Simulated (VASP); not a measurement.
## Relaxed cell of SnAu: a test of cutoff and mesh

How far does the relaxed cell of SnAu depend on cutoff and k mesh? The starting structure is a measured crystal structure from the Crystallography Open Database. The first relaxation on each setting starts from this cell expanded by 3 % in volume.

Main program and level: VASP 6.6.1; Kohn-Sham DFT with plane waves and PAW; PBEsol.

## Step 1: The structure

Symmetry: P6_3/mmc, No. 194, hexagonal system. The conventional cell has a = 4.323 Å, b = 4.323 Å, c = 5.523 Å, α = 90.00°, β = 90.00°, γ = 120.00°. Nearest to Au lie 2 Au at 2.76 Å and 6 Sn at 2.85 Å. Sn has 6 Au at 2.85 Å nearest. Farther neighbours are not listed.

## Step 2: Reference relaxation

File INCAR:

```
SYSTEM = SnAu
PREC = Accurate
ENCUT = 450
EDIFF = 1E-06
NELM = 100
ISMEAR = 1
SIGMA = 0.15
LREAL = .FALSE.
ALGO = Normal
GGA = PS
NBANDS = 31
LORBIT = 11
LWAVE = .FALSE.
LCHARG = .FALSE.
KPAR = 4
IBRION = 2
NSW = 50
ISIF = 3
EDIFFG = -0.004
```

File POSCAR:

```
SnAu
1.0
    4.3658047640      0.0000000000      0.0000000000
   -2.1829023820      3.7808978336      0.0000000000
    0.0000000000      0.0000000000      5.5776867249
Au Sn
2 2
Direct
    0.0000000000      0.0000000000      0.5000000000
    0.0000000000      0.0000000000      0.0000000000
    0.6666666667      0.3333333333      0.7500000000
    0.3333333333      0.6666666667      0.2500000000
```

File KPOINTS:

```
Automatic mesh
0
Gamma
10 10 6
0 0 0
```

PAW data sets: Au and Sn_d (PBE family, release 64).

Command:

```console
> mpirun -np 4 vasp_std
```

Output:

```text
[banner, memory and clock lines left out]
running    4 mpi-ranks, on    1 nodes
 distrk:  each k-point on    1 cores,    4 groups
 distr:  one band on    1 cores,    1 groups

 POSCAR found type information on POSCAR AuSn
 POSCAR found :  2 types and       4 ions
|                                                                             |
|               ----> ADVICE to this user running VASP <----                  |
|                                                                             |
|     You enforced a specific xc type in the INCAR file but a different       |
|     [... a line on the potential file left out ...]
|     I HOPE YOU KNOW WHAT YOU ARE DOING!                                     |
|                                                                             |

 LDA part: xc-table for (Slater+PW92), standard interpolation
 POSCAR, INCAR and KPOINTS ok, starting setup
 FFT: planning ... GRIDC
 FFT: planning ... GRID_SOFT
 FFT: planning ... GRID
 WAVECAR not read
 entering main loop
       N       E                     dE             d eps       ncg     rms          rms(c)
DAV:   1     0.475074577700E+03    0.47507E+03   -0.22394E+04  3678   0.209E+03
DAV:   2     0.388173755703E+02   -0.43626E+03   -0.41845E+03  3571   0.577E+02
DAV:   3    -0.163518674395E+02   -0.55169E+02   -0.53734E+02  4007   0.166E+02
DAV:   4    -0.183842029632E+02   -0.20323E+01   -0.20208E+01  3938   0.346E+01
DAV:   5    -0.184463167502E+02   -0.62114E-01   -0.62104E-01  4575   0.631E+00    0.105E+01
DAV:   6    -0.172290380488E+02    0.12173E+01   -0.54975E+00  3780   0.152E+01    0.735E+00
DAV:   7    -0.171743223655E+02    0.54716E-01   -0.26212E-01  3873   0.419E+00    0.400E+00
DAV:   8    -0.171500450146E+02    0.24277E-01   -0.63120E-02  4196   0.232E+00    0.354E-01
DAV:   9    -0.171480298764E+02    0.20151E-02   -0.84586E-03  4236   0.945E-01    0.155E-01
DAV:  10    -0.171479144006E+02    0.11548E-03   -0.15822E-03  4253   0.395E-01    0.411E-02
DAV:  11    -0.171479157007E+02   -0.13001E-05   -0.42285E-05  3940   0.573E-02    0.160E-02
DAV:  12    -0.171479159766E+02   -0.27590E-06   -0.57668E-06  3968   0.252E-02
   1 F= -.17147916E+02 E0= -.17147298E+02  d E =-.171479E+02
[...]
2 F= -.17151509E+02 E0= -.17150866E+02  d E =-.359320E-02
[...]
3 F= -.17157959E+02 E0= -.17157209E+02  d E =-.100428E-01
[...]
4 F= -.17157949E+02 E0= -.17157199E+02  d E =-.100329E-01
[...]
5 F= -.17157952E+02 E0= -.17157201E+02  d E =-.282447E-05
[...]
6 F= -.17157960E+02 E0= -.17157210E+02  d E =-.114207E-04
[...]
7 F= -.17157961E+02 E0= -.17157210E+02  d E =-.116498E-04
 curvature:  -0.29 expect dE=-0.389E-05 dE for cont linesearch -0.123E-05
 ZBRENT: interpolating
 opt :   0.4987  next Energy=   -17.157961 (dE=-0.117E-04)
 bond charge predicted
       N       E                     dE             d eps       ncg     rms          rms(c)
DAV:   1    -0.171579656102E+02   -0.42621E-05   -0.10095E-04  3992   0.109E-01    0.138E-02
DAV:   2    -0.171579607999E+02    0.48103E-05   -0.11871E-05  3878   0.351E-02    0.560E-03
DAV:   3    -0.171579604021E+02    0.39786E-06   -0.77868E-07  1750   0.102E-02
   8 F= -.17157960E+02 E0= -.17157210E+02  d E =-.115075E-04
 curvature:  -0.08 expect dE=-0.447E-06 dE for cont linesearch -0.134E-06
 trial: gam= 0.00000 g(F)=  0.487E-48 g(S)=  0.594E-05 ort =-0.101E-04 (trialstep = 0.832E+00)
 search vector abs. value=  0.594E-05
 reached required accuracy - stopping structural energy minimisation
```

The job ended after 56 s (4 MPI ranks of Intel Xeon 6975P-C (Granite Rapids), shared host; peak memory 1 GiB).

Lines that name or quote the potential files are left out of all logs, and their timing lines are given in words.

Parts of OUTCAR (step 2):

```text
ion  position               nearest neighbor table
   1  0.000  0.000  0.500-   2 2.79   2 2.79   4 2.88   3 2.88   3 2.88   4 2.88   3 2.88   4 2.88

  LATTYP: Found a hexagonal cell.
 ALAT       =     4.3658047640
 C/A-ratio  =     1.2775850104

 Subroutine GETGRP returns: Found 24 space group operations
 (whereof 12 operations were pure point group operations)

The static configuration has the point symmetry D_3d.
 The point group associated with its full space group is D_6h.

 Found     56 irreducible k-points:

   k-points           NKPTS =     56   k-points in BZ     NKDIM =     56   number of bands    NBANDS=     31

   dimension x,y,z NGX =    30 NGY =   30 NGZ =   40
   dimension x,y,z NGXF=    60 NGYF=   60 NGZF=   80

   ENCUT  =  450.0 eV  33.07 Ry    5.75 a.u.   7.55  7.55  9.65*2*pi/ulx,y,z

   NELECT =      50.0000    total number of electrons

 k-points in reciprocal lattice and weights: Automatic mesh
   0.00000000  0.00000000  0.00000000       0.002
   0.10000000  0.00000000  0.00000000       0.010
   0.20000000  0.00000000  0.00000000       0.010
   0.30000000  0.00000000  0.00000000       0.010
   0.40000000 -0.00000000  0.00000000       0.010
   0.50000000  0.00000000  0.00000000       0.005
   0.10000000  0.10000000  0.00000000       0.010
   0.20000000  0.10000000  0.00000000       0.020
   0.30000000  0.10000000  0.00000000       0.020
[...]
0.40000000  0.20000000  0.50000000       0.010
   0.30000000  0.30000000  0.50000000       0.010

 average (electrostatic) potential at core
       1 -65.8296       2 -65.8296       3 -98.5437       4 -98.5437

 E-fermi :   8.3351

 k-point     1 :       0.0000    0.0000    0.0000
  band No.  band energies     occupation
    ...
     19       3.6409      2.00000
     20       3.6409      2.00000
     21       4.5975      2.00000
     22       4.5975      2.00000
     23       7.4768      2.00000
     24       9.2311     -0.00000
     25       9.2311     -0.00000
     26      11.2035     -0.00000
     27      11.2938     -0.00000
     28      11.6639      0.00000
    ...

 k-point     2 :       0.1000    0.0000    0.0000
  band No.  band energies     occupation
    ...
     20       3.6605      2.00000
     21       4.5898      2.00000
     22       4.5981      2.00000
     23       7.4492      2.00000
     24       8.0541      2.02355
     25       8.8452     -0.00002
     26      10.4487     -0.00000
     27      11.9309      0.00000
     28      12.1299      0.00000
     29      12.4126      0.00000
    ...

 k-point     3 :       0.2000    0.0000    0.0000
  band No.  band energies     occupation
    ...
     21       4.5711      2.00000
     22       4.6001      2.00000
     23       6.3857      2.00000
     24       7.3587      2.00000
     25       8.0697      2.03126
     26       9.6241     -0.00000
     27      11.7049      0.00000
     28      12.3952      0.00000
     29      12.7406      0.00000
     30      13.2343      0.00000
    ...

  Total       -0.0156771     -0.0156771     -0.0008813      0.0000000      0.0000000      0.0000000
  in kB       -0.2783652     -0.2783652     -0.0156483      0.0000000      0.0000000      0.0000000
  external PRESSURE =      -0.1907929 kB  Pullay stress =       0.0000000 kB

  energy-cutoff  :      450.00
  volume of cell :       90.23
      direct lattice vectors                 reciprocal lattice vectors
     4.337338512 -0.000000000 -0.000000000     0.230556134  0.133111646  0.000000000
    -2.168669256  3.756245336  0.000000000     0.000000000  0.266223292  0.000000000
    -0.000000000 -0.000000000  5.538403132     0.000000000  0.000000000  0.180557460

 POSITION                                       TOTAL-FORCE (eV/Angst)
 -----------------------------------------------------------------------------------
      4.33734     -0.00000      2.76920         0.000000      0.000000     -0.000000
      4.33734     -0.00000     -0.00000         0.000000     -0.000000     -0.000000
      2.16867      1.25208      4.15380        -0.000000     -0.000000     -0.000000
     -0.00000      2.50416      1.38460        -0.000000      0.000000      0.000000
 -----------------------------------------------------------------------------------
    total drift:                               -0.000000      0.000000     -0.000000

  FREE ENERGIE OF THE ION-ELECTRON SYSTEM (eV)
  ---------------------------------------------------
  free  energy   TOTEN  =       -17.1579604021 eV

  energy  without entropy=      -17.1557085180  energy(sigma->0) =      -17.15720977

 reached required accuracy - stopping structural energy minimisation

 total charge
# of ion       s       p       d       tot
------------------------------------------
    1        0.644   0.418   8.684   9.746
    2        0.644   0.418   8.684   9.746
    3        1.205   0.984  10.009  12.198
    4        1.205   0.984  10.009  12.198
--------------------------------------------------
tot          3.699   2.803  37.386  43.889

[... 3 further parts left out ...]
```

CONTCAR:

```
SnAu
   1.00000000000000
     4.3373385123166921   -0.0000000000000000   -0.0000000000000000
    -2.1686692561583460    3.7562453364914816    0.0000000000000000
    -0.0000000000000000   -0.0000000000000000    5.5384031319402727
  Au              Sn
     2     2
Direct
     1.0000000000000000    0.0000000000000000    0.5000000000000000
     1.0000000000000000    0.0000000000000000    0.0000000000000000
     0.6666666667000030    0.3333333332999970    0.7500000000000000
     0.3333333332999970    0.6666666667000030    0.2500000000000000
```

The PAW data sets were made with PBE, which is usual practice but a small mismatch for other functionals. The run keeps the 24 symmetry operations of its start, so it cannot find a distortion of lower symmetry.

The reference relaxation ends at 22.558 Å³ an atom.

## Step 3: Relaxation with a cutoff of 240 eV

Against step 2 the input has ENCUT = 240.

INCAR: that of step 2 with these lines changed.

```diff
@@ -2,3 +2,3 @@
 PREC = Accurate
-ENCUT = 450
+ENCUT = 240
 EDIFF = 1E-06
```

POSCAR is that of step 2.

KPOINTS is that of step 2.

Command:

```console
> mpirun -np 4 vasp_std
```

Output:

```text
[banner, memory and clock lines left out]
running    4 mpi-ranks, on    1 nodes
[...]
[... a notice as in an earlier step ...]

 LDA part: xc-table for (Slater+PW92), standard interpolation
 POSCAR, INCAR and KPOINTS ok, starting setup
[...]
entering main loop
       N       E                     dE             d eps       ncg     rms          rms(c)
DAV:   1     0.349073948509E+03    0.34907E+03   -0.15901E+04  3714   0.137E+03
DAV:   2     0.157616444030E+02   -0.33331E+03   -0.31891E+03  3698   0.399E+02
DAV:   3    -0.176061890979E+02   -0.33368E+02   -0.32713E+02  3991   0.123E+02
DAV:   4    -0.184302630539E+02   -0.82407E+00   -0.82231E+00  3774   0.210E+01
[...]
DAV:  10    -0.171653041421E+02    0.11532E-03   -0.14932E-03  4130   0.352E-01    0.388E-02
DAV:  11    -0.171653054620E+02   -0.13199E-05   -0.33784E-05  3903   0.465E-02    0.162E-02
DAV:  12    -0.171653058506E+02   -0.38854E-06   -0.45957E-06  3788   0.212E-02
   1 F= -.17165306E+02 E0= -.17164699E+02  d E =-.171653E+02
[... from here on, the cycles between the ionic steps are left out ...]
   2 F= -.17157305E+02 E0= -.17156869E+02  d E =0.800110E-02
   3 F= -.17187738E+02 E0= -.17187013E+02  d E =-.224326E-01
   4 F= -.17187733E+02 E0= -.17187011E+02  d E =-.224270E-01
   5 F= -.17187738E+02 E0= -.17187009E+02  d E =-.517607E-05
   6 F= -.17187746E+02 E0= -.17187020E+02  d E =-.130082E-04
[...]
reached required accuracy - stopping structural energy minimisation
```

The job ended after 21 s (4 MPI ranks; peak memory 0.69 GiB).

Parts of OUTCAR (step 3):

```text
  Total       -0.0146413     -0.0146413      0.0144740      0.0000000      0.0000000      0.0000000
  in kB       -0.2618991     -0.2618991      0.2589053      0.0000000      0.0000000      0.0000000
  external PRESSURE =      -0.0882977 kB  Pullay stress =       0.0000000 kB

 POSITION                                       TOTAL-FORCE (eV/Angst)
 -----------------------------------------------------------------------------------
      0.00000      0.00000      2.76242        -0.000000      0.000000      0.000000
      0.00000      0.00000      5.52483        -0.000000      0.000000      0.000000
      2.16334      1.24900      4.14362         0.000000     -0.000000      0.000000
     -0.00000      2.49800      1.38121         0.000000      0.000000     -0.000000
 -----------------------------------------------------------------------------------
    total drift:                               -0.000000      0.000000      0.000000

  FREE ENERGIE OF THE ION-ELECTRON SYSTEM (eV)
  ---------------------------------------------------
  free  energy   TOTEN  =       -17.1877458966 eV

  energy  without entropy=      -17.1855689687  energy(sigma->0) =      -17.18702025

[... 2 parts as in an earlier step ...]

[... 2 further parts left out ...]
[key lines of the parts left out:]
E-fermi :   8.4381
```

With a cutoff of 240 eV the cell ends at 22.392 Å³ an atom, -0.74 % from the reference.

## Step 4: Relaxation with a 5×5×4 mesh

Against step 2 the input has a 5×5×4 mesh.

INCAR: that of step 3 with these lines changed.

```diff
@@ -2,3 +2,3 @@
 PREC = Accurate
-ENCUT = 240
+ENCUT = 450
 EDIFF = 1E-06
```

POSCAR is that of step 3.

File KPOINTS:

```
Automatic mesh
0
Gamma
5 5 4
0 0 0
```

Command:

```console
> mpirun -np 4 vasp_std
```

Output:

```text
[... set-up lines as in an earlier step ...]
 entering main loop
       N       E                     dE             d eps       ncg     rms          rms(c)
DAV:   1     0.491983542749E+03    0.49198E+03   -0.22169E+04   965   0.211E+03
DAV:   2     0.397605075864E+02   -0.45222E+03   -0.43379E+03   973   0.575E+02
DAV:   3    -0.162718578422E+02   -0.56032E+02   -0.54244E+02  1071   0.168E+02
DAV:   4    -0.183794617430E+02   -0.21076E+01   -0.21012E+01  1042   0.354E+01
[...]
DAV:  10    -0.171295892038E+02    0.11547E-03   -0.15158E-03  1118   0.389E-01    0.407E-02
DAV:  11    -0.171295916730E+02   -0.24692E-05   -0.41526E-05  1099   0.547E-02    0.155E-02
DAV:  12    -0.171295917459E+02   -0.72958E-07   -0.54977E-06  1019   0.256E-02
   1 F= -.17129592E+02 E0= -.17129199E+02  d E =-.171296E+02
[... from here on, the cycles between the ionic steps are left out ...]
   2 F= -.17131259E+02 E0= -.17131257E+02  d E =-.166761E-02
   3 F= -.17141908E+02 E0= -.17141891E+02  d E =-.123160E-01
   4 F= -.17141904E+02 E0= -.17141890E+02  d E =-.123127E-01
   5 F= -.17141945E+02 E0= -.17141920E+02  d E =-.402862E-04
   6 F= -.17141945E+02 E0= -.17141920E+02  d E =-.403171E-04
   7 F= -.17141957E+02 E0= -.17141932E+02  d E =-.124594E-04
   8 F= -.17141958E+02 E0= -.17141932E+02  d E =-.130676E-04
[...]
reached required accuracy - stopping structural energy minimisation
```

It took 25 s on 4 MPI ranks; peak memory 0.79 GiB.

OUTCAR, selected parts (step 4):

```text
  Total       -0.0031237     -0.0031237     -0.0061043      0.0000000      0.0000000      0.0000000
  in kB       -0.0555553     -0.0555553     -0.1085659      0.0000000      0.0000000      0.0000000
  external PRESSURE =      -0.0732255 kB  Pullay stress =       0.0000000 kB

 POSITION                                       TOTAL-FORCE (eV/Angst)
 -----------------------------------------------------------------------------------
     -0.00000      0.00000      2.76876         0.000000      0.000000     -0.000000
     -0.00000      0.00000      0.00000         0.000000      0.000000     -0.000000
      2.16708      1.25116      4.15314        -0.000000      0.000000      0.000000
     -0.00000      2.50233      1.38438         0.000000     -0.000000     -0.000000
 -----------------------------------------------------------------------------------
    total drift:                               -0.000000      0.000000     -0.000000

  FREE ENERGIE OF THE ION-ELECTRON SYSTEM (eV)
  ---------------------------------------------------
  free  energy   TOTEN  =       -17.1419578481 eV

  energy  without entropy=      -17.1418812693  energy(sigma->0) =      -17.14193232

[... 1 part as in an earlier step ...]

[... 3 further parts left out ...]
[key lines of the parts left out:]
E-fermi :   8.3995
```

With a 5×5×4 mesh the cell ends at 22.521 Å³ an atom, -0.16 % from the reference.

## Step 5: Relaxation with a cutoff of 600 eV

Against step 2 the input has ENCUT = 600.

INCAR: that of step 4 with these lines changed.

```diff
@@ -2,3 +2,3 @@
 PREC = Accurate
-ENCUT = 450
+ENCUT = 600
 EDIFF = 1E-06
```

POSCAR is that of step 4.

File KPOINTS:

```
Automatic mesh
0
Gamma
10 10 6
0 0 0
```

Command:

```console
> mpirun -np 4 vasp_std
```

Output:

```text
[... set-up lines as in an earlier step ...]
 entering main loop
       N       E                     dE             d eps       ncg     rms          rms(c)
DAV:   1     0.535709651809E+03    0.53571E+03   -0.26458E+04  3685   0.251E+03
DAV:   2     0.489655509811E+02   -0.48674E+03   -0.46829E+03  3515   0.656E+02
DAV:   3    -0.158719916489E+02   -0.64838E+02   -0.62876E+02  3962   0.182E+02
DAV:   4    -0.183726311303E+02   -0.25006E+01   -0.24885E+01  3973   0.384E+01
[...]
DAV:  10    -0.171475210581E+02    0.11642E-03   -0.15683E-03  4225   0.395E-01    0.408E-02
DAV:  11    -0.171475228271E+02   -0.17690E-05   -0.42284E-05  4052   0.567E-02    0.159E-02
DAV:  12    -0.171475229921E+02   -0.16497E-06   -0.56664E-06  3879   0.254E-02
   1 F= -.17147523E+02 E0= -.17146906E+02  d E =-.171475E+02
[... from here on, the cycles between the ionic steps are left out ...]
   2 F= -.17150936E+02 E0= -.17150295E+02  d E =-.341259E-02
   3 F= -.17157660E+02 E0= -.17156910E+02  d E =-.101370E-01
   4 F= -.17157650E+02 E0= -.17156900E+02  d E =-.101270E-01
   5 F= -.17157653E+02 E0= -.17156902E+02  d E =-.299367E-05
   6 F= -.17157662E+02 E0= -.17156911E+02  d E =-.117563E-04
   7 F= -.17157662E+02 E0= -.17156911E+02  d E =-.119836E-04
   8 F= -.17157662E+02 E0= -.17156911E+02  d E =-.118406E-04
[...]
reached required accuracy - stopping structural energy minimisation
```

The job ended after 84 s (4 MPI ranks; peak memory 1.4 GiB; 5.5 min of CPU time).

(Continued in part 2 of 2.)

[Lines on the potential files, build, host, timing and source positions are cut from VASP's logs without a mark.]

[Logs are printed without paths, hosts, clocks, repeated set-up lines and the standing remarks that a program may print on its own settings, such as how far it seeks lower states.]

[Hosts, paths, dates, database ids (printed as entryN), source tags and the programs' standing remarks are cut or masked in the printed files.]
